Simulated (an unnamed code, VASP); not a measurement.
# CuF2 (CuF2 monolayer) in two plane-wave programs, part 2 of 3

Aim: how closely do two programs agree when they are given the same cell, functional and k mesh? The cell is taken from a series of runs on this material, whose earlier steps may have relaxed, scaled, displaced or heated it; both programs get it as it stands.

VASP 6.6.1 and the unnamed code.

So far: Starting point; the unnamed code: single point, LDA, DFT+U, pair 1.

**3. VASP: single point, LDA, DFT+U, pair 1**

Level of this step: LDA, DFT+U (Cu d 10.5 eV), spin-polarised from an antiferromagnetic start; plane waves and PAW (Cu, F) (VASP).

The same cell, functional (in two slightly different forms), mesh and smearing now go to VASP, with its own data sets.

Lines of VASP's logs that name or quote its potential files are left out.

Input file INCAR:

```
SYSTEM = CuF2
PREC = Accurate
ENCUT = 520
EDIFF = 1E-06
NELM = 200
ISMEAR = -1
SIGMA = 0.05
LREAL = .FALSE.
ALGO = Normal
GGA = PW92
NBANDS = 34
ISPIN = 2
MAGMOM = 0.78 -0.78 -0 0 -0 0
LDAU = .TRUE.
LDAUTYPE = 2
LDAUL = 2 -1
LDAUU = 10.5 0
LDAUJ = 0 0
LDAUPRINT = 1
LASPH = .TRUE.
LMAXMIX = 4
LORBIT = 11
LWAVE = .FALSE.
LCHARG = .FALSE.
ISIF = 2
GGA_COMPAT = .FALSE.
KPAR = 2
```

Input file POSCAR:

```
CuF2
1.0
    3.7327980000      3.7327980000      0.0000000000
    0.0000000000      7.4655960000      0.0000000000
    0.0000000000      0.0000000000     15.0000000000
Cu F
2 4
Direct
    0.0000000000      0.0000000000      0.5000000000
    0.0000000000      0.5000000000      0.5000000000
    0.5000000000      0.7500000000      0.5000000000
    0.5000000000      0.2500000000      0.5000000000
    0.0000000000      0.2500000000      0.5000000000
    0.0000000000      0.7500000000      0.5000000000
```

Input file KPOINTS:

```
Automatic mesh
0
Gamma
9 9 1
0 0 0
```

The projector-augmented-wave data sets are Cu and F (LDA family, release 64).

Run with:

```bash
mpirun -np 2 vasp_std
```

Numbers of over 12 decimals in the logs are rounded to 6 here.

The program printed:

```text
[banner, memory and clock lines left out]
running    2 mpi-ranks, on    1 nodes
 distrk:  each k-point on    1 cores,    2 groups
 distr:  one band on    1 cores,    1 groups

 POSCAR found type information on POSCAR CuF
 POSCAR found :  2 types and       6 ions
|                                                                             |
|               ----> ADVICE to this user running VASP <----                  |
|                                                                             |
|     You enforced a specific xc type in the INCAR file but a different       |
|     [... a line on the potential file left out ...]
|     I HOPE YOU KNOW WHAT YOU ARE DOING!                                     |
|                                                                             |

 LDA part: xc-table for (Slater(with rela. corr.)+PW92), standard interpolation
 POSCAR, INCAR and KPOINTS ok, starting setup
 FFT: planning ... GRIDC
 FFT: planning ... GRID_SOFT
 FFT: planning ... GRID
 WAVECAR not read
 entering main loop
       N       E                     dE             d eps       ncg     rms          rms(c)
DAV:   1     0.545452085957E+03    0.54545E+03   -0.19590E+04  2048   0.121E+03
DAV:   2     0.840510215399E+02   -0.46140E+03   -0.42215E+03  2668   0.313E+02
DAV:   3    -0.181988513861E+02   -0.10225E+03   -0.99539E+02  2390   0.179E+02
DAV:   4    -0.230704437122E+02   -0.48716E+01   -0.48619E+01  2636   0.535E+01
DAV:   5    -0.231729821586E+02   -0.10254E+00   -0.10249E+00  2528   0.681E+00    0.128E+01
DAV:   6    -0.216189503007E+02    0.15540E+01   -0.21315E+01  3184   0.130E+02    0.480E+00
DAV:   7    -0.224623851128E+02   -0.84343E+00   -0.77360E+00  3202   0.374E+01    0.420E+00
DAV:   8    -0.224723827825E+02   -0.99977E-02   -0.75269E-01  3058   0.165E+01    0.230E+00
DAV:   9    -0.225983553009E+02   -0.12597E+00   -0.41400E-01  3204   0.108E+01    0.156E+00
DAV:  10    -0.225697403831E+02    0.28615E-01   -0.16211E-01  3280   0.863E+00    0.437E-01
DAV:  11    -0.225721712634E+02   -0.24309E-02   -0.47354E-02  2864   0.184E+00    0.194E-01
DAV:  12    -0.225748278623E+02   -0.26566E-02   -0.20607E-03  2894   0.109E+00    0.175E-01
DAV:  13    -0.225755592730E+02   -0.73141E-03   -0.15321E-03  2866   0.442E-01    0.523E-02
DAV:  14    -0.225765529786E+02   -0.99371E-03   -0.15169E-03  2816   0.457E-01    0.985E-02
[...]
DAV:  18    -0.225779671584E+02   -0.43666E-03   -0.97102E-05  2852   0.917E-02    0.105E-02
DAV:  19    -0.225782173343E+02   -0.25018E-03   -0.16575E-05  2410   0.426E-02    0.432E-03
DAV:  20    -0.225783455192E+02   -0.12818E-03   -0.83704E-06  2784   0.299E-02    0.341E-03
DAV:  21    -0.225784081739E+02   -0.62655E-04   -0.26307E-06  1676   0.949E-03    0.129E-03
DAV:  22    -0.225784214030E+02   -0.13229E-04   -0.37148E-07  1492   0.964E-03    0.645E-04
DAV:  23    -0.225784256289E+02   -0.42260E-05   -0.34266E-07  1440   0.417E-03    0.712E-04
DAV:  24    -0.225784288032E+02   -0.31743E-05   -0.14579E-07  1390   0.272E-03    0.279E-04
DAV:  25    -0.225784293180E+02   -0.51481E-06   -0.44932E-08  1494   0.270E-03
   1 F= -.22578429E+02 E0= -.22578429E+02  d E =-.507751E-10  mag=     0.0000
```

OUTCAR, selected parts (step 3):

```text
ion  position               nearest neighbor table
   1  0.000  0.000  0.500-   3 1.87   5 1.87   6 1.87   4 1.87
   2  0.000  0.500  0.500-   4 1.87   5 1.87   6 1.87   3 1.87
   3  0.500  0.750  0.500-   2 1.87   1 1.87
   4  0.500  0.250  0.500-   1 1.87   2 1.87
   5  0.000  0.250  0.500-   1 1.87   2 1.87
   6  0.000  0.750  0.500-   1 1.87   2 1.87

  LATTYP: Found a simple tetragonal cell.
 ALAT       =     5.2789735572
 C/A-ratio  =     2.8414614768

 Subroutine GETGRP returns: Found 16 space group operations
 (whereof 16 operations were pure point group operations)

The static configuration has the point symmetry D_4h.

 Found     15 irreducible k-points:

   k-points           NKPTS =     15   k-points in BZ     NKDIM =     15   number of bands    NBANDS=     34

   dimension x,y,z NGX =    40 NGY =   56 NGZ =  112
   dimension x,y,z NGXF=    80 NGYF=  112 NGZF=  224

   ENCUT  =  520.0 eV  38.22 Ry    6.18 a.u.   9.82 13.88 27.89*2*pi/ulx,y,z

   NELECT =      50.0000    total number of electrons

 k-points in reciprocal lattice and weights: Automatic mesh
   0.00000000  0.00000000  0.00000000       0.012
   0.11111111  0.00000000  0.00000000       0.049
   0.22222222  0.00000000  0.00000000       0.049
   0.33333333  0.00000000  0.00000000       0.049
   0.44444444  0.00000000  0.00000000       0.049
   0.00000000  0.11111111  0.00000000       0.049
   0.22222222  0.11111111  0.00000000       0.099
   0.33333333  0.11111111  0.00000000       0.099
   0.44444444  0.11111111  0.00000000       0.099
[...]
0.44444444  0.33333333  0.00000000       0.099
   0.00000000  0.44444444  0.00000000       0.049

atom =   1  type =  1  l = 2

 onsite density matrix

spin component  1

  0.9969  0.0000 -0.0000  0.0000 -0.0000
  0.0000  0.9884  0.0000 -0.0000  0.0000
 -0.0000  0.0000  0.9839  0.0000 -0.0000
  0.0000 -0.0000  0.0000  0.9884  0.0000
 -0.0000  0.0000 -0.0000  0.0000  1.0520

spin component  2

  0.9963 -0.0000 -0.0000  0.0000 -0.0000
 -0.0000  0.9877  0.0000 -0.0000 -0.0000
 -0.0000  0.0000  0.9813 -0.0000 -0.0000
  0.0000 -0.0000 -0.0000  0.9877 -0.0000
 -0.0000 -0.0000 -0.0000 -0.0000  0.1855

 occupancies and eigenvectors

  o =  0.1855  v =  0.0000  0.0000  0.0000  0.0000  0.0000  0.0000  0.0000  0.0000 -0.0000 -1.0000      0.0000  0.0000  0.0000  0.0000  0.0000  0.0000  0.0000  0.0000  0.0000  0.0000
  o =  0.9813  v =  0.0000  0.0000  0.0000  0.0000  0.0000  0.0000 -0.0000  1.0000 -0.0000  0.0000      0.0000  0.0000  0.0000  0.0000  0.0000  0.0000  0.0000  0.0000  0.0000  0.0000
  o =  0.9839  v =  0.0000 -0.0000  1.0000  0.0000  0.0000  0.0000  0.0000  0.0000  0.0000  0.0000      0.0000  0.0000  0.0000  0.0000  0.0000  0.0000  0.0000  0.0000  0.0000  0.0000
  o =  0.9877  v =  0.0000  0.0000  0.0000  0.0000  0.0000  0.0000  0.8428  0.0000 -0.5382 -0.0000      0.0000  0.0000  0.0000  0.0000  0.0000  0.0000  0.0000  0.0000  0.0000  0.0000
  o =  0.9877  v =  0.0000  0.0000  0.0000  0.0000  0.0000  0.0000 -0.5382 -0.0000 -0.8428  0.0000      0.0000  0.0000  0.0000  0.0000  0.0000  0.0000  0.0000  0.0000  0.0000  0.0000
  o =  0.9884  v =  0.0000 -0.9185 -0.0000 -0.3954  0.0000  0.0000  0.0000  0.0000  0.0000  0.0000      0.0000  0.0000  0.0000  0.0000  0.0000  0.0000  0.0000  0.0000  0.0000  0.0000
  o =  0.9884  v =  0.0000  0.3954  0.0000 -0.9185 -0.0000  0.0000  0.0000  0.0000  0.0000  0.0000      0.0000  0.0000  0.0000  0.0000  0.0000  0.0000  0.0000  0.0000  0.0000  0.0000
  o =  0.9963  v =  0.0000  0.0000  0.0000  0.0000  0.0000  1.0000  0.0000  0.0000  0.0000  0.0000      0.0000  0.0000  0.0000  0.0000  0.0000  0.0000  0.0000  0.0000  0.0000  0.0000
  o =  0.9969  v =  1.0000  0.0000  0.0000  0.0000  0.0000  0.0000  0.0000  0.0000  0.0000  0.0000      0.0000  0.0000  0.0000  0.0000  0.0000  0.0000  0.0000  0.0000  0.0000  0.0000
  o =  1.0520  v =  0.0000 -0.0000  0.0000 -0.0000 -1.0000  0.0000  0.0000  0.0000  0.0000  0.0000      0.0000  0.0000  0.0000  0.0000  0.0000  0.0000  0.0000  0.0000  0.0000  0.0000

atom =   2  type =  1  l = 2

 onsite density matrix

spin component  1

  0.9963 -0.0000  0.0000  0.0000 -0.0000
 -0.0000  0.9877  0.0000 -0.0000 -0.0000
  0.0000  0.0000  0.9813 -0.0000  0.0000
  0.0000 -0.0000 -0.0000  0.9877 -0.0000
 -0.0000 -0.0000  0.0000 -0.0000  0.1855

spin component  2

  0.9969  0.0000  0.0000 -0.0000  0.0000
  0.0000  0.9884  0.0000 -0.0000  0.0000
  0.0000  0.0000  0.9839 -0.0000  0.0000
 -0.0000 -0.0000 -0.0000  0.9884  0.0000
  0.0000  0.0000  0.0000  0.0000  1.0520

 occupancies and eigenvectors

  o =  0.1855  v =  0.0000 -0.0000  0.0000  0.0000 -1.0000  0.0000  0.0000  0.0000  0.0000  0.0000      0.0000  0.0000  0.0000  0.0000  0.0000  0.0000  0.0000  0.0000  0.0000  0.0000
  o =  0.9813  v =  0.0000 -0.0000 -1.0000  0.0000  0.0000  0.0000  0.0000  0.0000  0.0000  0.0000      0.0000  0.0000  0.0000  0.0000  0.0000  0.0000  0.0000  0.0000  0.0000  0.0000
  o =  0.9839  v =  0.0000  0.0000  0.0000  0.0000  0.0000  0.0000 -0.0000  1.0000 -0.0000 -0.0000      0.0000  0.0000  0.0000  0.0000  0.0000  0.0000  0.0000  0.0000  0.0000  0.0000
  o =  0.9877  v =  0.0000 -0.4382  0.0000  0.8989 -0.0000  0.0000  0.0000  0.0000  0.0000  0.0000      0.0000  0.0000  0.0000  0.0000  0.0000  0.0000  0.0000  0.0000  0.0000  0.0000
  o =  0.9877  v =  0.0000 -0.8989  0.0000 -0.4382 -0.0000  0.0000  0.0000  0.0000  0.0000  0.0000      0.0000  0.0000  0.0000  0.0000  0.0000  0.0000  0.0000  0.0000  0.0000  0.0000
  o =  0.9884  v =  0.0000  0.0000  0.0000  0.0000  0.0000  0.0000 -0.3081 -0.0000 -0.9514  0.0000      0.0000  0.0000  0.0000  0.0000  0.0000  0.0000  0.0000  0.0000  0.0000  0.0000
  o =  0.9884  v =  0.0000  0.0000  0.0000  0.0000  0.0000  0.0000  0.9514  0.0000 -0.3081 -0.0000      0.0000  0.0000  0.0000  0.0000  0.0000  0.0000  0.0000  0.0000  0.0000  0.0000
  o =  0.9963  v =  1.0000  0.0000  0.0000  0.0000  0.0000  0.0000  0.0000  0.0000  0.0000  0.0000      0.0000  0.0000  0.0000  0.0000  0.0000  0.0000  0.0000  0.0000  0.0000  0.0000
  o =  0.9969  v =  0.0000  0.0000  0.0000  0.0000  0.0000  1.0000  0.0000  0.0000  0.0000  0.0000      0.0000  0.0000  0.0000  0.0000  0.0000  0.0000  0.0000  0.0000  0.0000  0.0000
  o =  1.0520  v =  0.0000  0.0000  0.0000  0.0000  0.0000  0.0000  0.0000  0.0000 -0.0000  1.0000      0.0000  0.0000  0.0000  0.0000  0.0000  0.0000  0.0000  0.0000  0.0000  0.0000

 average (electrostatic) potential at core
       1 -76.8920       2 -76.8920       3 -82.9345       4 -82.9345       5 -82.9345
       6 -82.9345

 E-fermi :  -5.5388

 spin component 1
 k-point     1 :       0.0000    0.0000    0.0000
  band No.  band energies     occupation
    ...
     21      -7.5507      1.00000
     22      -7.5507      1.00000
     23      -7.3601      1.00000
     24      -7.3600      1.00000
     25      -6.6190      1.00000
     26      -1.8776      0.00000
     27      -1.4322      0.00000
     28       0.6341      0.00000
     29       1.3003      0.00000
     30       2.2701      0.00000
    ...

 k-point     2 :       0.1111    0.0000    0.0000
  band No.  band energies     occupation
    ...
     21      -7.6125      1.00000
     22      -7.5553      1.00000
     23      -7.4207      1.00000
     24      -7.3620      1.00000
     25      -6.6965      1.00000
     26      -1.9513      0.00000
     27      -1.2103      0.00000
     28       0.7325      0.00000
     29       1.4380      0.00000
     30       2.2420      0.00000
    ...

 k-point     3 :       0.2222    0.0000    0.0000
  band No.  band energies     occupation
    ...
     21      -7.6078      1.00000
     22      -7.5968      1.00000
     23      -7.5669      1.00000
     24      -7.3674      1.00000
     25      -6.9008      1.00000
     26      -2.1693      0.00000
     27      -0.5950      0.00000
     28       1.0189      0.00000
     29       1.8484      0.00000
     30       2.0017      0.00000
    ...

 k-point     4 :       0.3333    0.0000    0.0000
  band No.  band energies     occupation
    ...
     21      -7.8487      1.00000
     22      -7.5964      1.00000
     23      -7.5799      1.00000
     24      -7.3756      1.00000
     25      -7.1554      1.00000
     26      -2.4403      0.00000
     27       0.2513      0.00000
     28       1.4574      0.00000
     29       1.5297      0.00000
     30       2.0724      0.00000
    ...

 k-point     5 :       0.4444    0.0000    0.0000
  band No.  band energies     occupation
    ...
     21      -8.0324      1.00000
     22      -7.5903      1.00000
     23      -7.5884      1.00000
     24      -7.3966      1.00000
     25      -7.3346      1.00000
     26      -2.6231      0.00000
     27       1.0522      0.00000
     28       1.3384      0.00000
     29       1.9103      0.00000
     30       2.0096      0.00000
    ...

 k-point     6 :       0.0000    0.1111    0.0000
  band No.  band energies     occupation
    ...
     21      -7.5889      1.00000
     22      -7.5521      1.00000
     23      -7.4201      1.00000
     24      -7.3310      1.00000
     25      -6.6579      1.00000
     26      -1.9101      0.00000
     27      -1.3233      0.00000
     28       0.6835      0.00000
     29       1.3691      0.00000
     30       2.2532      0.00000
    ...

  Total       -6.5315910     -6.5315910     -0.1665806      0.0000000      0.0000000     -0.0000000
  in kB      -25.0345236    -25.0345236     -0.6384762      0.0000000      0.0000000     -0.0000000
  external PRESSURE =     -16.9025078 kB  Pullay stress =       0.0000000 kB

  energy-cutoff  :      520.00
  volume of cell :      418.01
      direct lattice vectors                 reciprocal lattice vectors
     3.732798000  3.732798000  0.000000000     0.267895557  0.000000000  0.000000000
     0.000000000  7.465596000  0.000000000    -0.133947779  0.133947779  0.000000000
     0.000000000  0.000000000 15.000000000     0.000000000  0.000000000  0.066666667

 POSITION                                       TOTAL-FORCE (eV/Angst)
 -----------------------------------------------------------------------------------
      0.00000      0.00000      7.50000         0.000000     -0.000000      0.000000
      0.00000      3.73280      7.50000         0.000000      0.000000      0.000000
      1.86640      7.46560      7.50000        -0.000000     -0.000000     -0.000000
      1.86640      3.73280      7.50000        -0.000000      0.000000     -0.000000
      0.00000      1.86640      7.50000         0.000000      0.000000     -0.000000
      0.00000      5.59920      7.50000         0.000000      0.000000     -0.000000
 -----------------------------------------------------------------------------------
    total drift:                               -0.000000      0.000000      0.000000

  FREE ENERGIE OF THE ION-ELECTRON SYSTEM (eV)
  ---------------------------------------------------
  free  energy   TOTEN  =       -22.5784293180 eV

  energy  without entropy=      -22.5784293180  energy(sigma->0) =      -22.57842932

 total charge
# of ion       s       p       d       tot
------------------------------------------
    1        0.321   0.371   9.126   9.818
    2        0.321   0.371   9.126   9.818
    3        1.719   4.357   0.000   6.076
    4        1.719   4.357   0.000   6.076
    5        1.719   4.357   0.000   6.076
    6        1.719   4.357   0.000   6.076
--------------------------------------------------
tot          7.519  18.170  18.251  43.941

 magnetization (x)
# of ion       s       p       d       tot
------------------------------------------
    1       -0.006  -0.003   0.870   0.860
    2        0.006   0.003  -0.870  -0.860
    3        0.000   0.000   0.000   0.000
    4        0.000   0.000   0.000   0.000
    5        0.000   0.000   0.000   0.000
    6        0.000   0.000   0.000   0.000
--------------------------------------------------
tot          0.000   0.000   0.000   0.000

[... 1 further part left out ...]
```

**4. Side by side**

Known differences besides the potentials themselves: VASP starts from the moments at which the unnamed code ended; U acts on the PAW sphere in VASP and on atomic orbitals in the unnamed code, so only states and trends compare; the data sets hold 66 valence electrons in the unnamed code (on its default PAW (the set named soft_2) files) and 50 in VASP; the cutoff is 420 eV in the unnamed code and 520 eV in VASP; VASP's log shows a relativistic correction to its local exchange, the unnamed code's none; site moments are counted in spheres of each program's own size. Total energies have different zeros and are not compared.

Compared:

```
              quantity  unnamed  VASP  difference
gap on the k mesh (eV)   3.155  3.996      -0.841
    moment on Cu1 (μB)    0.78   0.86       -0.08
    moment on Cu2 (μB)   -0.78  -0.86       +0.08
```

A gap on the mesh is an upper bound, since the band edges may lie between its points. Where the cell holds vacuum, a pressure given here is an average over it and none of the material.

**5. What the set-up changes**

Further runs change the set-up of one program: the unnamed code's method, potentials or start, or VASP's data sets, cutoff or form of LDA. The table gives the unnamed code less VASP for each quantity, since a change that brings one quantity closer may part another. Site moments also change with the sphere that a data set brings.

```
                                                          run  gap on the k mesh (eV)  moment on Cu1 (μB)  moment on Cu2 (μB)
                                                     as above                   -0.84              -0.077               0.077
VASP with the data sets Cu_sv_GW and F and a cutoff of 610 eV                    -1.6              -0.086               0.086
```

**6. The unnamed code: single point, LDA, DFT+U, pair 2**

A single point takes one fixed geometry, so differences don't come from the geometry; what else differs is listed under the comparison. This pair takes another cell of the material, with 9 atoms against 6 for the pair before.

The cell is taken from a series of runs on this material, whose earlier steps may have relaxed, scaled, displaced or heated it; both programs get it as it stands.

Input file input.yaml:

```yaml
crystal:
  lattice:
    - [3.732798, 0.0, 0.0]
    - [0.0, 11.198394, 0.0]
    - [0.0, 0.0, 15.0]
  atoms:
    - { symbol: Cu, position: [0.0, 0.0, 0.5], spin: 1.0 }
    - { symbol: Cu, position: [0.0, 0.333333333, 0.5], spin: 1.0 }
    - { symbol: Cu, position: [0.0, 0.666666667, 0.5], spin: -1.0 }
    - { symbol: F, position: [0.5, 0.0, 0.5] }
    - { symbol: F, position: [0.5, 0.333333333, 0.5] }
    - { symbol: F, position: [0.5, 0.666666667, 0.5] }
    - { symbol: F, position: [0.0, 0.166666667, 0.5] }
    - { symbol: F, position: [0.0, 0.5, 0.5] }
    - { symbol: F, position: [0.0, 0.833333333, 0.5] }
magnetization:
  spin_polarized: true
kpoints:
  mp_grid: { grid: [9, 3, 1] }
hamiltonian:
  xc: lda
  hubbard:
    sites:
      - { species: Cu, l: d, u_eff: 1.5 }
      - { site: 0, l: d, u_eff: 1.5, starting_ns: [{ spin: up, occupation_matrix: cu1_major }, { spin: down, occupation_matrix: cu1_minor }] }
      - { site: 1, l: d, u_eff: 1.5, starting_ns: [{ spin: up, occupation_matrix: cu1_major }, { spin: down, occupation_matrix: cu1_minor }] }
      - { site: 2, l: d, u_eff: 1.5, starting_ns: [{ spin: up, occupation_matrix: cu1_minor }, { spin: down, occupation_matrix: cu1_major }] }
    projectors: ortho-atomic
    occupation_matrices:
      cu1_major:
        matrix:
          - [0.975, 0.0, 0.0, 0.0, 0.0]
          - [0.0, 0.996, 0.0, 0.0, 0.0]
          - [0.0, 0.0, 0.996, 0.0, 0.0]
          - [0.0, 0.0, 0.0, 0.773, 0.0]
          - [0.0, 0.0, 0.0, 0.0, 0.995]
      cu1_minor:
        matrix:
          - [0.972, 0.0, 0.0, 0.0, 0.0]
          - [0.0, 0.996, 0.0, 0.0, 0.0]
          - [0.0, 0.0, 0.996, 0.0, 0.0]
          - [0.0, 0.0, 0.0, 0.618, 0.0]
          - [0.0, 0.0, 0.0, 0.0, 0.995]
scf:
  occupations: { method: fermi_dirac, width: 0.05 }
output:
  eigenvalues: true
```

Run with:

```bash
dft run input.yaml --threads 4 --pin off --max-ram 8192MiB --backend cpu --events-out ev --progress --plain --runs-dir out
```

The program printed:

```text
[...]
Crystal: 9 atoms, lattice volume = 627.020 Å³
Basis set: ecut = 420 eV, 12235 PW (Γ)
Bands: 62, of which v1, the nominal top of the filled ones, is band 50 counted from 1 (49 counted from 0)
Symmetry: 8 space group operations
[...]
k-points: 10 of 27
[...]
Starting moments: Σ|m| = 3 μB on 3 of 9 sites
[...]
k-point 1 ↑: bands = [... 46 lower, -6.3479, -5.9718, -5.9285, -5.7685, -4.9129, -0.5145, 0.0991, 1.3623, ... 8 higher]
  k-point 2 ↑: bands = [... 46 lower, -6.0706, -6.0416, -5.9194, -5.5668, -4.6544, -0.5138, 1.0868, 1.1140, ... 8 higher]
  k-point 9 ↓: bands = [... 46 lower, -5.6434, -5.6434, -5.1651, -4.0992, -3.1116, 1.9749, 2.3477, 2.5358, ... 8 higher]
Occupation matrices written to <dir>
[key lines of the parts left out:]
SCF converged after 30 iterations
Magnetization: 0.1810 μB (49.5905 up, 49.4095 down)
Free energy (F): -24423.119273 eV
Fermi energy:    -4.911654 eV
```

Run time: 36 s. Hardware: 4 threads of Arm Neoverse V2, shared host; peak memory 1.5 GiB.

(Continued in part 3 of 3.)

[Lines on the potential files, build, host, timing and source positions are cut from VASP's logs without a mark.]

[Logs are printed without paths, hosts, clocks, repeated set-up lines and the standing remarks that a program may print on its own settings, such as how far it seeks lower states.]

[Hosts, paths, dates, database ids (printed as entryN), source tags and the programs' standing remarks are cut or masked in the printed files.]

[VASP runs that did not converge can be left out without a line of their own.]
